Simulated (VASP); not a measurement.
# LaAs (P1) in VASP: single point with r2SCAN+D4+U

Aim: the single point of LaAs with r2SCAN+D4+U.

Everything below comes from runs of VASP 6.6.1. Logs are shortened: lines on timing, memory, paths and dates and some standing lists are left out, and cuts for length are marked.

### 1 The cell of the first run

The typed cell holds 2 atoms: a = 3.901 Å, b = 3.901 Å, c = 3.389 Å, α = 90.00°, β = 90.00°, γ = 90.00°.

### 2 Single point, r2SCAN+D4+U (atoms moved at random)

The input, POSCAR:

```
LaAs
1.0
    3.9011810000      0.0000000000      0.0000000000
    0.0000000000      3.9011810000      0.0000000000
    0.0000000000      0.0000000000      3.3887170000
La As
1 1
Direct
   -0.0162210000      0.0038760000     -0.0083600000
    0.4929020000      0.4930460000      0.5029760000
```

The input, INCAR.step1:

```
SYSTEM = LaAs
PREC = Accurate
ENCUT = 520
ISMEAR = 0
SIGMA = 0.05
LREAL = .False.
LASPH = .True.
NELM = 150
LMAXMIX = 6
LDAU = .True.
LDAUTYPE = 2
LDAUL = 3 -1
LDAUU = 5 0
LDAUJ = 0 0
NBANDS = 15
GGA = PE
ALGO = Normal
EDIFF = 1E-4
LWAVE = .True.
LCHARG = .False.
```

The input, INCAR.step2:

```
SYSTEM = LaAs
PREC = Accurate
ENCUT = 520
EDIFF = 1E-7
ISMEAR = 0
SIGMA = 0.05
LREAL = .False.
LASPH = .True.
NELM = 150
ALGO = Normal
ISIF = 2
LWAVE = .False.
LCHARG = .False.
LMAXMIX = 6
LDAU = .True.
LDAUTYPE = 2
LDAUL = 3 -1
LDAUU = 5 0
LDAUJ = 0 0
LDAUPRINT = 1
METAGGA = R2SCAN
LMIXTAU = .True.
IVDW = 13
VDW_S6 = 1.0
VDW_S8 = 0.6018749
VDW_A1 = 0.51559235
VDW_A2 = 5.77342911
NBANDS = 15
ISTART = 1
```

The input, KPOINTS:

```
Automatic mesh
0
Gamma
  7 7 8
  0 0 0
```

Potentials or basis: VASP PAW PBE potentials, release 64 (La, As).

On the command line:

```console
$ cat potpaw_PBE.64/La/POTCAR potpaw_PBE.64/As/POTCAR > POTCAR
$ cp INCAR.step1 INCAR
$ mpirun -np 1 vasp_std > vasp.out
$ cp INCAR.step2 INCAR
$ mpirun -np 1 vasp_std > vasp.out
```

OUTCAR:

```text
SYSTEM = LaAs
   PREC = Accurate
   ENCUT = 520
   EDIFF = 1E-7
   ISMEAR = 0
   LREAL = .False.
   LASPH = .True.
   NELM = 150
   ISIF = 2
   METAGGA = R2SCAN
   IVDW = 13
   ISTART = 1

 ion  position               nearest neighbor table
   1  0.984  0.004  0.992-   2 3.17   2 3.21   2 3.21   2 3.22   2 3.25   2 3.26   2 3.26
   2  0.493  0.493  0.503-   1 3.17   1 3.21   1 3.21   1 3.22   1 3.25   1 3.26   1 3.26

  LATTYP: Found a simple tetragonal cell.
 ALAT       =     3.9011810000
 C/A-ratio  =     0.8686387532

  Lattice vectors:

 A1 = (   3.9011810000,   0.0000000000,   0.0000000000)
 A2 = (   0.0000000000,   3.9011810000,   0.0000000000)
 A3 = (   0.0000000000,   0.0000000000,   3.3887170000)

Analysis of symmetry for initial positions (statically):
=====================================================================
 Subroutine PRICEL returns:
 Original cell was already a primitive cell.

 Routine SETGRP: Setting up the symmetry group for a
 simple tetragonal supercell.

 Subroutine GETGRP returns: Found  1 space group operations
 (whereof  1 operations were pure point group operations)
 out of a pool of 16 trial point group operations.

The static configuration has the point symmetry C_1 .

Analysis of symmetry for dynamics (positions and initial velocities):
=====================================================================
 Subroutine PRICEL returns:
 Original cell was already a primitive cell.

 Routine SETGRP: Setting up the symmetry group for a
 simple tetragonal supercell.

 Subroutine GETGRP returns: Found  1 space group operations
 (whereof  1 operations were pure point group operations)
 out of a pool of 16 trial point group operations.

The dynamic configuration has the point symmetry C_1 .

 Subroutine INISYM returns: Found  1 space group operations
 (whereof  1 operations are pure point group operations),
 and found     1 'primitive' translations

----------------------------------------------------------------------------------------

                                     Primitive cell

  volume of cell :      51.5736

  direct lattice vectors                    reciprocal lattice vectors
     3.901181000  0.000000000  0.000000000     0.256332634  0.000000000  0.000000000
     0.000000000  3.901181000  0.000000000     0.000000000  0.256332634  0.000000000
     0.000000000  0.000000000  3.388717000     0.000000000  0.000000000  0.295096935

  length of vectors
     3.901181000  3.901181000  3.388717000     0.256332634  0.256332634  0.295096935

  position of ions in fractional coordinates (direct lattice)
     0.983779000  0.003876000  0.991640000
     0.492902000  0.493046000  0.502976000

  ion indices of the primitive-cell ions
   primitive index   ion index
                 1           1
                 2           2

----------------------------------------------------------------------------------------

 KPOINTS: Automatic mesh

Automatic generation of k-mesh.
 Grid dimensions read from file:
 generate k-points for:    7    7    8

 Generating k-lattice:

  Cartesian coordinates                     Fractional coordinates (reciprocal lattice)
     0.036618948  0.000000000  0.000000000     0.142857143  0.000000000  0.000000000
     0.000000000  0.036618948  0.000000000     0.000000000  0.142857143  0.000000000
     0.000000000  0.000000000  0.036887117     0.000000000  0.000000000  0.125000000
[... 95 lines left out ...]
  volume of cell :       51.57
 maximum number of plane-waves:      1411
 NGX is ok and might be reduce to    30
   NGX = 15   NGY = 15   NGZ = 13

atom =   1  type =  1  l = 3

 onsite density matrix

spin component  1

  0.0040  0.0000  0.0000  0.0000 -0.0000 -0.0000  0.0000
  0.0000  0.0157 -0.0000  0.0000  0.0000 -0.0000  0.0000
  0.0000 -0.0000  0.0040 -0.0000 -0.0000  0.0000  0.0000
  0.0000  0.0000 -0.0000  0.0030  0.0000 -0.0000  0.0000
 -0.0000  0.0000 -0.0000  0.0000  0.0040  0.0000 -0.0000
 -0.0000 -0.0000  0.0000 -0.0000  0.0000  0.0031  0.0000
  0.0000  0.0000  0.0000  0.0000 -0.0000  0.0000  0.0040

spin component  2

  0.0040  0.0000  0.0000  0.0000 -0.0000 -0.0000  0.0000
  0.0000  0.0157 -0.0000  0.0000  0.0000 -0.0000  0.0000
  0.0000 -0.0000  0.0040 -0.0000 -0.0000  0.0000  0.0000
  0.0000  0.0000 -0.0000  0.0030  0.0000 -0.0000  0.0000
 -0.0000  0.0000 -0.0000  0.0000  0.0040  0.0000 -0.0000
 -0.0000 -0.0000  0.0000 -0.0000  0.0000  0.0031  0.0000
  0.0000  0.0000  0.0000  0.0000 -0.0000  0.0000  0.0040

 occupancies and eigenvectors

  o =  0.0030  v =  0.0256  0.0003 -0.0012 -0.9993  0.0010 -0.0134  0.0219  0.0000  0.0000  0.0000  0.0000  0.0000  0.0000  0.0000      0.0000  0.0000  0.0000  0.0000  0.0000  0.0000  0.0000  0.0000  0.0000  0.0000  0.0000  0.0000  0.0000  0.0000
  o =  0.0030  v =  0.0000  0.0000  0.0000  0.0000  0.0000  0.0000  0.0000  0.0256  0.0003 -0.0012 -0.9993  0.0010 -0.0134  0.0219      0.0000  0.0000  0.0000  0.0000  0.0000  0.0000  0.0000  0.0000  0.0000  0.0000  0.0000  0.0000  0.0000  0.0000
  o =  0.0031  v = -0.0184 -0.0000  0.0010  0.0133  0.0009 -0.9996  0.0145  0.0000  0.0000  0.0000  0.0000  0.0000  0.0000  0.0000      0.0000  0.0000  0.0000  0.0000  0.0000  0.0000  0.0000  0.0000  0.0000  0.0000  0.0000  0.0000  0.0000  0.0000
  o =  0.0031  v =  0.0000  0.0000  0.0000  0.0000  0.0000  0.0000  0.0000 -0.0184 -0.0000  0.0010  0.0133  0.0009 -0.9996  0.0145      0.0000  0.0000  0.0000  0.0000  0.0000  0.0000  0.0000  0.0000  0.0000  0.0000  0.0000  0.0000  0.0000  0.0000
  o =  0.0039  v =  0.0000  0.0000  0.0000  0.0000  0.0000  0.0000  0.0000 -0.6250 -0.0001  0.3159 -0.0023  0.3159  0.0214  0.6398      0.0000  0.0000  0.0000  0.0000  0.0000  0.0000  0.0000  0.0000  0.0000  0.0000  0.0000  0.0000  0.0000  0.0000
  o =  0.0039  v = -0.6250 -0.0001  0.3159 -0.0023  0.3159  0.0214  0.6398  0.0000  0.0000  0.0000  0.0000  0.0000  0.0000  0.0000      0.0000  0.0000  0.0000  0.0000  0.0000  0.0000  0.0000  0.0000  0.0000  0.0000  0.0000  0.0000  0.0000  0.0000
  o =  0.0039  v =  0.6705 -0.0013 -0.2432  0.0322  0.2327 -0.0024  0.6604  0.0000  0.0000  0.0000  0.0000  0.0000  0.0000  0.0000      0.0000  0.0000  0.0000  0.0000  0.0000  0.0000  0.0000  0.0000  0.0000  0.0000  0.0000  0.0000  0.0000  0.0000
  o =  0.0039  v =  0.0000  0.0000  0.0000  0.0000  0.0000  0.0000  0.0000  0.6705 -0.0013 -0.2432  0.0322  0.2327 -0.0024  0.6604      0.0000  0.0000  0.0000  0.0000  0.0000  0.0000  0.0000  0.0000  0.0000  0.0000  0.0000  0.0000  0.0000  0.0000
  o =  0.0040  v =  0.3311  0.0000  0.6681  0.0019  0.5950 -0.0093 -0.2999  0.0000  0.0000  0.0000  0.0000  0.0000  0.0000  0.0000      0.0000  0.0000  0.0000  0.0000  0.0000  0.0000  0.0000  0.0000  0.0000  0.0000  0.0000  0.0000  0.0000  0.0000
  o =  0.0040  v =  0.0000  0.0000  0.0000  0.0000  0.0000  0.0000  0.0000  0.3311  0.0000  0.6681  0.0019  0.5950 -0.0093 -0.2999      0.0000  0.0000  0.0000  0.0000  0.0000  0.0000  0.0000  0.0000  0.0000  0.0000  0.0000  0.0000  0.0000  0.0000
  o =  0.0041  v =  0.0000  0.0000  0.0000  0.0000  0.0000  0.0000  0.0000 -0.2218  0.0005 -0.6283 -0.0098  0.7015  0.0003 -0.2529      0.0000  0.0000  0.0000  0.0000  0.0000  0.0000  0.0000  0.0000  0.0000  0.0000  0.0000  0.0000  0.0000  0.0000
  o =  0.0041  v = -0.2218  0.0005 -0.6283 -0.0098  0.7015  0.0003 -0.2529  0.0000  0.0000  0.0000  0.0000  0.0000  0.0000  0.0000      0.0000  0.0000  0.0000  0.0000  0.0000  0.0000  0.0000  0.0000  0.0000  0.0000  0.0000  0.0000  0.0000  0.0000
  o =  0.0157  v =  0.0000  0.0000  0.0000  0.0000  0.0000  0.0000  0.0000 -0.0009 -1.0000  0.0000 -0.0004 -0.0000  0.0000 -0.0011      0.0000  0.0000  0.0000  0.0000  0.0000  0.0000  0.0000  0.0000  0.0000  0.0000  0.0000  0.0000  0.0000  0.0000
  o =  0.0157  v = -0.0009 -1.0000  0.0000 -0.0004 -0.0000  0.0000 -0.0011  0.0000  0.0000  0.0000  0.0000  0.0000  0.0000  0.0000      0.0000  0.0000  0.0000  0.0000  0.0000  0.0000  0.0000  0.0000  0.0000  0.0000  0.0000  0.0000  0.0000  0.0000

 number of electron      16.0000001 magnetization

 Free energy of the ion-electron system (eV)
  ---------------------------------------------------
  ext. energy  EPLUGINS =         0.00000000
  ---------------------------------------------------
  free energy    TOTEN  =       -46.94810728 eV

  energy without entropy =      -46.94603555  energy(sigma->0) =      -46.94707141

 E-fermi :   8.2037     XC(G=0): -10.8122

 val. band max:        8.1847647668   @ k =  -0.4286   0.4286   0.1250
 cond. band min:       8.2071578257   @ k =   0.2857  -0.4286   0.1250
 fundamental gap:      0.0223930589
 Fermi energy:         8.2036696782

 k-point     1 :       0.0000    0.0000    0.0000
  band No.  band energies     occupation
      1     -26.2770      2.00000
      2      -9.3122      2.00000
      3      -9.3101      2.00000
      4      -8.7505      2.00000
      5      -3.5121      2.00000
      6       7.0970      2.00000
      7       7.1273      2.00000
      8       7.6395      2.00000
      9       7.7045      2.00000
     10       9.4699      0.00000
     11      11.5073      0.00000
     12      12.2209      0.00000
     13      12.2218      0.00000
     14      12.5309      0.00000
[... 401 lines left out ...]
      2      -9.8138      2.00000
      3      -9.7933      2.00000
      4      -8.6565      2.00000
      5      -2.8173      2.00000
      6       5.4789      2.00000
      7       5.7990      2.00000
      8       7.8607      2.00000
      9       9.5095      0.00000
     10      11.5672      0.00000
     11      11.8255      0.00000
     12      11.9192      0.00000
     13      11.9982      0.00000
     14      12.0592      0.00000
     15      12.5260      0.00000

 [... further k-points ...]

------------------------ aborting loop because EDIFF is reached ----------------------------------------

  DFT-D4 for vdW energy calculation

  Edisp (eV):   -0.26106

  FORCE on cell =-STRESS in cart. coord.  units (eV):
  Direction    XX          YY          ZZ          XY          YZ          ZX
  --------------------------------------------------------------------------------------
  -------------------------------------------------------------------------------------
  Total      -0.04676    -0.04891     0.80425    -0.03209    -0.00348     0.00268
  in kB      -1.45262    -1.51941    24.98483    -0.99692    -0.10798     0.08319
  external pressure =        7.34 kB  Pullay stress =        0.00 kB

 VOLUME and BASIS-vectors are now :
 -----------------------------------------------------------------------------
  energy-cutoff  :      520.00
  volume of cell :       51.57
      direct lattice vectors                 reciprocal lattice vectors
     3.901181000  0.000000000  0.000000000     0.256332634  0.000000000  0.000000000
     0.000000000  3.901181000  0.000000000     0.000000000  0.256332634  0.000000000
     0.000000000  0.000000000  3.388717000     0.000000000  0.000000000  0.295096935

 POSITION                                       TOTAL-FORCE (eV/Angst)
 -----------------------------------------------------------------------------------
      3.83790      0.01512      3.36039         0.105379     -0.123971     -0.000739
      1.92290      1.92346      1.70444        -0.105379      0.123971      0.000739
 -----------------------------------------------------------------------------------
    total drift:                                0.002222     -0.000739     -0.002605

  FREE ENERGIE OF THE ION-ELECTRON SYSTEM (eV)
  ---------------------------------------------------
  free  energy   TOTEN  =       -47.2091660030 eV

  energy  without entropy=      -47.2070942803  energy(sigma->0) =      -47.20813014
```

It took 9.4 min on 1 thread of AMD EPYC 9R45 (Zen 5), shared host; peak memory 0.3 GiB.

Results:

| Property | Result |
| --- | --- |
| Free energy | -47.2092 eV |
| Pressure | 0.7 GPa |
| Largest force | 0.163 eV/Å |
| Band gap on the k mesh | zero (bands 8 and 9 overlap by 0.61 eV) |
| Dispersion energy per atom | -0.131 eV |

Forces on the atoms (eV/Å):
```
La   0.105 -0.124 -0.001
As  -0.105  0.124  0.001
```

Eigenvalues of the final occupation matrices:
| site | spin | trace | eigenvalues |
| --- | --- | --- | --- |
| site 1 f | 1 | 0.04 | 0.00 0.00 0.00 0.00 0.00 0.00 0.02 |
| site 1 f | 2 | 0.04 | 0.00 0.00 0.00 0.00 0.00 0.00 0.02 |

Caveat: the cell differs from its parent crystal (atoms moved at random); the PAW data sets were made with another functional, which shifts forces and pressure a little; spin-orbit coupling is left out, which moves the levels of the heavy elements; U without spin polarisation on a metal has little footing; the U is typed as a test and isn't derived for this compound.

The gap in the log of VASP goes by the Fermi energy; the results here count the filled bands.